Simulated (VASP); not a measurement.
# YZr (P-6m2) in VASP: notebook

Runs on YZr. Level: PBEsol. Tasks: single point.

Everything below comes from runs of VASP 6.6.1. Logs are shortened: lines on timing, memory, paths and dates and some standing lists are left out, and cuts for length are marked.

### Step 1. The cell of the first run

The structure is hexagonal, space group P-6m2 (No. 187). Conventional cell: a = 3.281 Å, b = 3.281 Å, c = 5.177 Å, α = 90.00°, β = 90.00°, γ = 120.00°. Within 4.2 Å of Y (site symmetry -6m2) lie 6 Zr at 3.21 Å and 6 Y at 3.28 Å. Zr (site symmetry -6m2) has 6 Y at 3.21 Å and 6 Zr at 3.28 Å within 4.2 Å.

### Step 2. Single point, PBEsol

Contents of INCAR:

```
PREC     = Accurate       # precision mode
ENCUT    = 520            # plane-wave cutoff, eV
EDIFF    = 1E-7           # SCF threshold, eV
ISMEAR   = 1              # smearing method
SIGMA    = 0.05           # smearing width, eV
LREAL    = F              # projectors in reciprocal space
LASPH    = T              # aspherical terms in the spheres
NELM     = 100            # most SCF steps
ALGO     = Normal         # electronic algorithm
ISIF     = 2              # what is computed and relaxed
LWAVE    = F              # write WAVECAR
LCHARG   = F              # write CHGCAR
GGA      = PS             # functional
NBANDS   = 18             # bands
```

Contents of KPOINTS:

```
regular mesh
0
Gamma
  10 10 6
```

Contents of POSCAR:

```
YZr
1.0
    3.2807618388      0.0000000000      0.0000000000
   -1.6403809194      2.8412257297      0.0000000000
    0.0000000000      0.0000000000      5.1772154011
Y Zr
1 1
Direct
    0.6666666667      0.3333333333      0.5000000000
    0.3333333333      0.6666666667      0.0000000000
```

Potentials or basis: VASP PAW PBE potentials, release 64 (Y_sv, Zr_sv).

Command:

```
$ cat potpaw_PBE.64/Y_sv/POTCAR potpaw_PBE.64/Zr_sv/POTCAR > POTCAR
$ mpirun -np 1 vasp_std > vasp.out
```

OUTCAR:

```text
PREC = Accurate
   ENCUT = 520
   EDIFF = 1E-7
   ISMEAR = 1
   LREAL = F
   LASPH = T
   NELM = 100
   ISIF = 2
   GGA = PS

 ion  position               nearest neighbor table
   1  0.667  0.333  0.500-   2 3.21   2 3.21   2 3.21   2 3.21   2 3.21   2 3.21
   2  0.333  0.667  0.000-   1 3.21   1 3.21   1 3.21   1 3.21   1 3.21   1 3.21

  LATTYP: Found a hexagonal cell.
 ALAT       =     3.2807618388
 C/A-ratio  =     1.5780527986

  Lattice vectors:

 A1 = (   3.2807618388,   0.0000000000,   0.0000000000)
 A2 = (  -1.6403809194,   2.8412257297,   0.0000000000)
 A3 = (   0.0000000000,   0.0000000000,   5.1772154011)

Analysis of symmetry for initial positions (statically):
=====================================================================
 Subroutine PRICEL returns:
 Original cell was already a primitive cell.

 Routine SETGRP: Setting up the symmetry group for a
 hexagonal supercell.

 Subroutine GETGRP returns: Found 12 space group operations
 (whereof 12 operations were pure point group operations)
 out of a pool of 24 trial point group operations.

The static configuration has the point symmetry D_3h.

Analysis of symmetry for dynamics (positions and initial velocities):
=====================================================================
 Subroutine PRICEL returns:
 Original cell was already a primitive cell.

 Routine SETGRP: Setting up the symmetry group for a
 hexagonal supercell.

 Subroutine GETGRP returns: Found 12 space group operations
 (whereof 12 operations were pure point group operations)
 out of a pool of 24 trial point group operations.

The dynamic configuration has the point symmetry D_3h.

 Subroutine INISYM returns: Found 12 space group operations
 (whereof 12 operations are pure point group operations),
 and found     1 'primitive' translations

----------------------------------------------------------------------------------------

                                     Primitive cell

  volume of cell :      48.2588

  direct lattice vectors                    reciprocal lattice vectors
     3.280761839  0.000000000  0.000000000     0.304807252  0.175980386  0.000000000
    -1.640380919  2.841225730  0.000000000     0.000000000  0.351960772  0.000000000
     0.000000000  0.000000000  5.177215401     0.000000000  0.000000000  0.193154026

  length of vectors
     3.280761839  3.280764120  5.177215401     0.351961016  0.351960772  0.193154026

  position of ions in fractional coordinates (direct lattice)
     0.666666667  0.333333333  0.500000000
     0.333333333  0.666666667  0.000000000

  ion indices of the primitive-cell ions
   primitive index   ion index
                 1           1
                 2           2

----------------------------------------------------------------------------------------

 KPOINTS: regular mesh

Automatic generation of k-mesh.
 Grid dimensions read from file:
 generate k-points for:   10   10    6

 Generating k-lattice:

  Cartesian coordinates                     Fractional coordinates (reciprocal lattice)
     0.030480725  0.017598039  0.000000000     0.100000000 -0.000000000  0.000000000
     0.000000000  0.035196077  0.000000000     0.000000000  0.100000000  0.000000000
     0.000000000  0.000000000  0.032192338     0.000000000  0.000000000  0.166666667

  Length of vectors
     0.035196102  0.035196077  0.032192338

  Shift w.r.t. Gamma in fractional coordinates (k-lattice)
     0.000000000  0.000000000  0.000000000

 Subroutine IBZKPT returns following result:
 ===========================================

 Found     56 irreducible k-points:

 Following reciprocal coordinates:
            Coordinates               Weight
  0.000000  0.000000  0.000000      1.000000
  0.100000  0.000000  0.000000      6.000000
  0.200000  0.000000  0.000000      6.000000
  0.300000  0.000000  0.000000      6.000000
  0.400000  0.000000  0.000000      6.000000
  0.500000  0.000000  0.000000      3.000000
[... 16 lines left out ...]
  0.300000  0.100000  0.166667     24.000000
  0.400000  0.100000  0.166667     24.000000
 [... further k-points ...]
   k-points           NKPTS =     56   k-points in BZ     NKDIM =     56   number of bands    NBANDS=     18
   number of dos      NEDOS =    301   number of ions     NIONS =      2
   total plane-waves  NPLWV =  23040
   dimension x,y,z NGX =    24 NGY =   24 NGZ =   40
   dimension x,y,z NGXF=    48 NGYF=   48 NGZF=   80
   ions per type =               1   1
   NGX,Y,Z   is equivalent  to a cutoff of  12.16, 12.16, 12.84 a.u.
   NGXF,Y,Z  is equivalent  to a cutoff of  24.32, 24.32, 25.69 a.u.
 SYSTEM =  unknown system
   PREC   = accura    normal or accurate (medium, high low for compatibility)
   ISTART =      0    job   : 0-new  1-cont  2-samecut
   ICHARG =      2    charge: 1-file 2-atom 10-const
   ISPIN  =      1    spin polarized calculation?
   LNONCOLLINEAR =      F non collinear calculations
   LSORBIT =      F    spin-orbit coupling
   LASPH  =      T    aspherical Exc in radial PAW
   ENCUT  =  520.0 eV  38.22 Ry    6.18 a.u.   6.10  6.10  9.63*2*pi/ulx,y,z
   NELM   =    100;   NELMIN=  2; NELMDL= -5     # of ELM steps
   EDIFF  = 0.1E-06   stopping-criterion for ELM
   LREAL  =      F    real-space projection
   EDIFFG = 0.1E-05   stopping-criterion for IOM
   NSW    =      0    number of steps for IOM
   IBRION =     -1    ionic relax: 0-MD 1-quasi-New 2-CG
   NFREE  =      0    steps in history (QN), initial steepest desc. (CG)
   ISIF   =      2    stress and relaxation
   ISYM   =      2    0-nonsym 1-usesym 2-fastsym
   POTIM  = 0.5000    time-step for ionic-motion
   TEBEG  =    0.0;   TEEND  =   0.0 temperature during run
   PSTRESS=    0.0 pullay stress
   NELECT =      23.0000    total number of electrons
   NUPDOWN=      -1.0000    fix difference up-down
   EMIN   =  10.00;   EMAX   =-10.00  energy-range for DOS
   EFERMI =   0.00;   METHOD = LEGACY
   ISMEAR =     1;   SIGMA  =   0.05  broadening in eV -4-tet -1-fermi 0-gaus
   EFERMI_NEDOS =   21; number of points for ismear=-14 and -15
   IALGO  =     38    algorithm
   IMIX   =      4    mixing-type and parameters
     AMIX     =   0.40;   BMIX     =  1.00
     AMIX_MAG =   1.60;   BMIX_MAG =  1.00
  volume/ion in A,a.u.               =      24.13       162.83
  Fermi-wavevector in a.u.,A,eV,Ry     =   1.278768  2.416522 22.248907  1.635249
  Thomas-Fermi vector in A             =   2.411292
   LORBIT       =      0    0 simple, 1 ext, 2 COOP (PROOUT), +10 PAW based schemes
   GGA     = PS    functional components
   LHFCALC =     F    Hartree Fock is set to
   AEXX    =    0.0000 exact exchange contribution
   IVDW    =     0    specifies the selected vdW correction
   LEPSILON=     F    determine dielectric tensor
   LRPA    =     F    only Hartree local field effects (RPA)
 non-spin polarized calculation
 Methfessel and Paxton  Order N= 1 SIGMA  =   0.05
  energy-cutoff  :      520.00
  volume of cell :       48.26
 maximum number of plane-waves:      1313
   NGX = 13   NGY = 13   NGZ = 19

 number of electron      23.0000000 magnetization

 Free energy of the ion-electron system (eV)
  ---------------------------------------------------
  ext. energy  EPLUGINS =         0.00000000
  ---------------------------------------------------
  free energy    TOTEN  =       -15.60952413 eV

  energy without entropy =      -15.60839512  energy(sigma->0) =      -15.60914780

 E-fermi :   6.4071     XC(G=0): -10.9245

 val. band max:        6.4015009074   @ k =   0.2000   0.1000   0.3333
 cond. band min:       6.4154955274   @ k =   0.3000   0.1000   0.5000
 fundamental gap:      0.0139946200
 Fermi energy:         6.4071218752

 k-point     1 :       0.0000    0.0000    0.0000
  band No.  band energies     occupation
      1     -42.1073      2.00000
      2     -35.4274      2.00000
      3     -20.3296      2.00000
      4     -19.8318      2.00000
      5     -19.8318      2.00000
      6     -15.4779      2.00000
[... 10 lines left out ...]
     17       9.0027      0.00000
     18       9.0027      0.00000

 k-point     2 :       0.1000    0.0000    0.0000
  band No.  band energies     occupation
      1     -42.1005      2.00000
      2     -35.4151      2.00000
      3     -20.3163      2.00000
      4     -19.8913      2.00000
      5     -19.8456      2.00000
      6     -15.4706      2.00000
[... 10 lines left out ...]
     17       8.8772      0.00000
     18       9.2541      0.00000

 k-point     3 :       0.2000    0.0000    0.0000
  band No.  band energies     occupation
      1     -42.0827      2.00000
      2     -35.3826      2.00000
      3     -20.2815      2.00000
      4     -20.0446      2.00000
      5     -19.8816      2.00000
      6     -15.4515      2.00000
[... 10 lines left out ...]
     17       9.3672      0.00000
     18      10.0371      0.00000

 k-point     4 :       0.3000    0.0000    0.0000
  band No.  band energies     occupation
      1     -42.0605      2.00000
      2     -35.3421      2.00000
      3     -20.2381      2.00000
      4     -20.2292      2.00000
      5     -19.9257      2.00000
      6     -15.6894      2.00000
[... 10 lines left out ...]
     17      10.3395      0.00000
     18      11.2420      0.00000

 k-point     5 :       0.4000    0.0000    0.0000
  band No.  band energies     occupation
      1     -42.0425      2.00000
      2     -35.3090      2.00000
      3     -20.3750      2.00000
      4     -20.2027      2.00000
      5     -19.9610      2.00000
      6     -15.9304      2.00000
[... 10 lines left out ...]
     17      11.7141      0.00000
     18      12.6555      0.00000

 k-point     6 :       0.5000    0.0000    0.0000
  band No.  band energies     occupation
      1     -42.0356      2.00000
      2     -35.2962      2.00000
      3     -20.4299      2.00000
      4     -20.1892      2.00000
      5     -19.9744      2.00000
      6     -16.0200      2.00000
[... 10 lines left out ...]
     17      12.9147      0.00000
     18      12.9613      0.00000

 k-point     7 :       0.1000    0.1000    0.0000
  band No.  band energies     occupation
      1     -42.0882      2.00000
      2     -35.3927      2.00000
      3     -20.2923      2.00000
      4     -19.9932      2.00000
      5     -19.8750      2.00000
      6     -15.4574      2.00000
[... 10 lines left out ...]
     17       9.0726      0.00000
     18       9.8508      0.00000

 k-point     8 :       0.2000    0.1000    0.0000
  band No.  band energies     occupation
      1     -42.0682      2.00000
      2     -35.3561      2.00000
      3     -20.2532      2.00000
      4     -20.1514      2.00000
      5     -19.9258      2.00000
      6     -15.5584      2.00000
[... 10 lines left out ...]
     17       9.7058      0.00000
     18      10.9659      0.00000
[... 229 lines left out ...]
     17      11.6530      0.00000
     18      12.0373      0.00000

 k-point    20 :       0.5000    0.0000    0.1667
  band No.  band energies     occupation
      1     -42.0356      2.00000
      2     -35.2962      2.00000
      3     -20.4339      2.00000
      4     -20.1925      2.00000
      5     -19.9737      2.00000
      6     -16.0115      2.00000
[... 10 lines left out ...]
     17      12.1163      0.00000
     18      12.7457      0.00000

 k-point    21 :       0.1000    0.1000    0.1667
  band No.  band energies     occupation
      1     -42.0881      2.00000
      2     -35.3932      2.00000
      3     -20.2829      2.00000
      4     -19.9942      2.00000
      5     -19.8747      2.00000
      6     -15.4773      2.00000
[... 10 lines left out ...]
     17       9.5431      0.00000
     18       9.9842      0.00000

 k-point    22 :       0.2000    0.1000    0.1667
  band No.  band energies     occupation
      1     -42.0681      2.00000
      2     -35.3565      2.00000
      3     -20.2491      2.00000
      4     -20.1530      2.00000
      5     -19.9254      2.00000
      6     -15.5563      2.00000
[... 10 lines left out ...]
     17       9.9747      0.00000
     18      10.9504      0.00000

 k-point    23 :       0.3000    0.1000    0.1667
  band No.  band energies     occupation
      1     -42.0480      2.00000
      2     -35.3194      2.00000
      3     -20.3094      2.00000
      4     -20.2134      2.00000
      5     -19.9761      2.00000
      6     -15.8090      2.00000
[... 10 lines left out ...]
     17      10.9266      0.00000
     18      11.8824      0.00000

 k-point    24 :       0.4000    0.1000    0.1667
  band No.  band energies     occupation
      1     -42.0356      2.00000
      2     -35.2963      2.00000
      3     -20.4031      2.00000
      4     -20.1925      2.00000
      5     -20.0072      2.00000
      6     -15.9610      2.00000
[... 10 lines left out ...]
     17      11.9700      0.00000
     18      12.0933      0.00000

 [... further k-points ...]

------------------------ aborting loop because EDIFF is reached ----------------------------------------

  FORCE on cell =-STRESS in cart. coord.  units (eV):
  Direction    XX          YY          ZZ          XY          YZ          ZX
  --------------------------------------------------------------------------------------
  -------------------------------------------------------------------------------------
  Total        1.4580372      1.4580399      1.8679983      0.0000000      0.0000000     -0.0000000
  in kB       48.4063699     48.4064596     62.0169468      0.0000000      0.0000000     -0.0000000
  external PRESSURE =      52.9432588 kB  Pullay stress =       0.0000000 kB

 VOLUME and BASIS-vectors are now :
 -----------------------------------------------------------------------------
  energy-cutoff  :      520.00
  volume of cell :       48.26
      direct lattice vectors                 reciprocal lattice vectors
     3.280761839  0.000000000  0.000000000     0.304807252  0.175980386  0.000000000
    -1.640380919  2.841225730  0.000000000     0.000000000  0.351960772  0.000000000
     0.000000000  0.000000000  5.177215401     0.000000000  0.000000000  0.193154026

 POSITION                                       TOTAL-FORCE (eV/Angst)
 -----------------------------------------------------------------------------------
      1.64038      0.94708      2.58861         0.000000      0.000000      0.000000
     -0.00000      1.89415      0.00000        -0.000000      0.000000      0.000000
 -----------------------------------------------------------------------------------
    total drift:                                0.000000     -0.000001     -0.000000

  FREE ENERGIE OF THE ION-ELECTRON SYSTEM (eV)
  ---------------------------------------------------
  free  energy   TOTEN  =       -15.6095241324 eV

  energy  without entropy=      -15.6083951220  energy(sigma->0) =      -15.60914780
```

Wall time 20 s (1 thread of Intel Xeon 6975P-C (Granite Rapids), shared host); peak memory 0.21 GiB.

What came out:

```
Free energy : -15.6095 eV
Pressure    : 5.3 GPa
```

Caveat: the PAW data sets were made with another functional, which shifts forces and pressure a little.

[end of part 1 of 2]
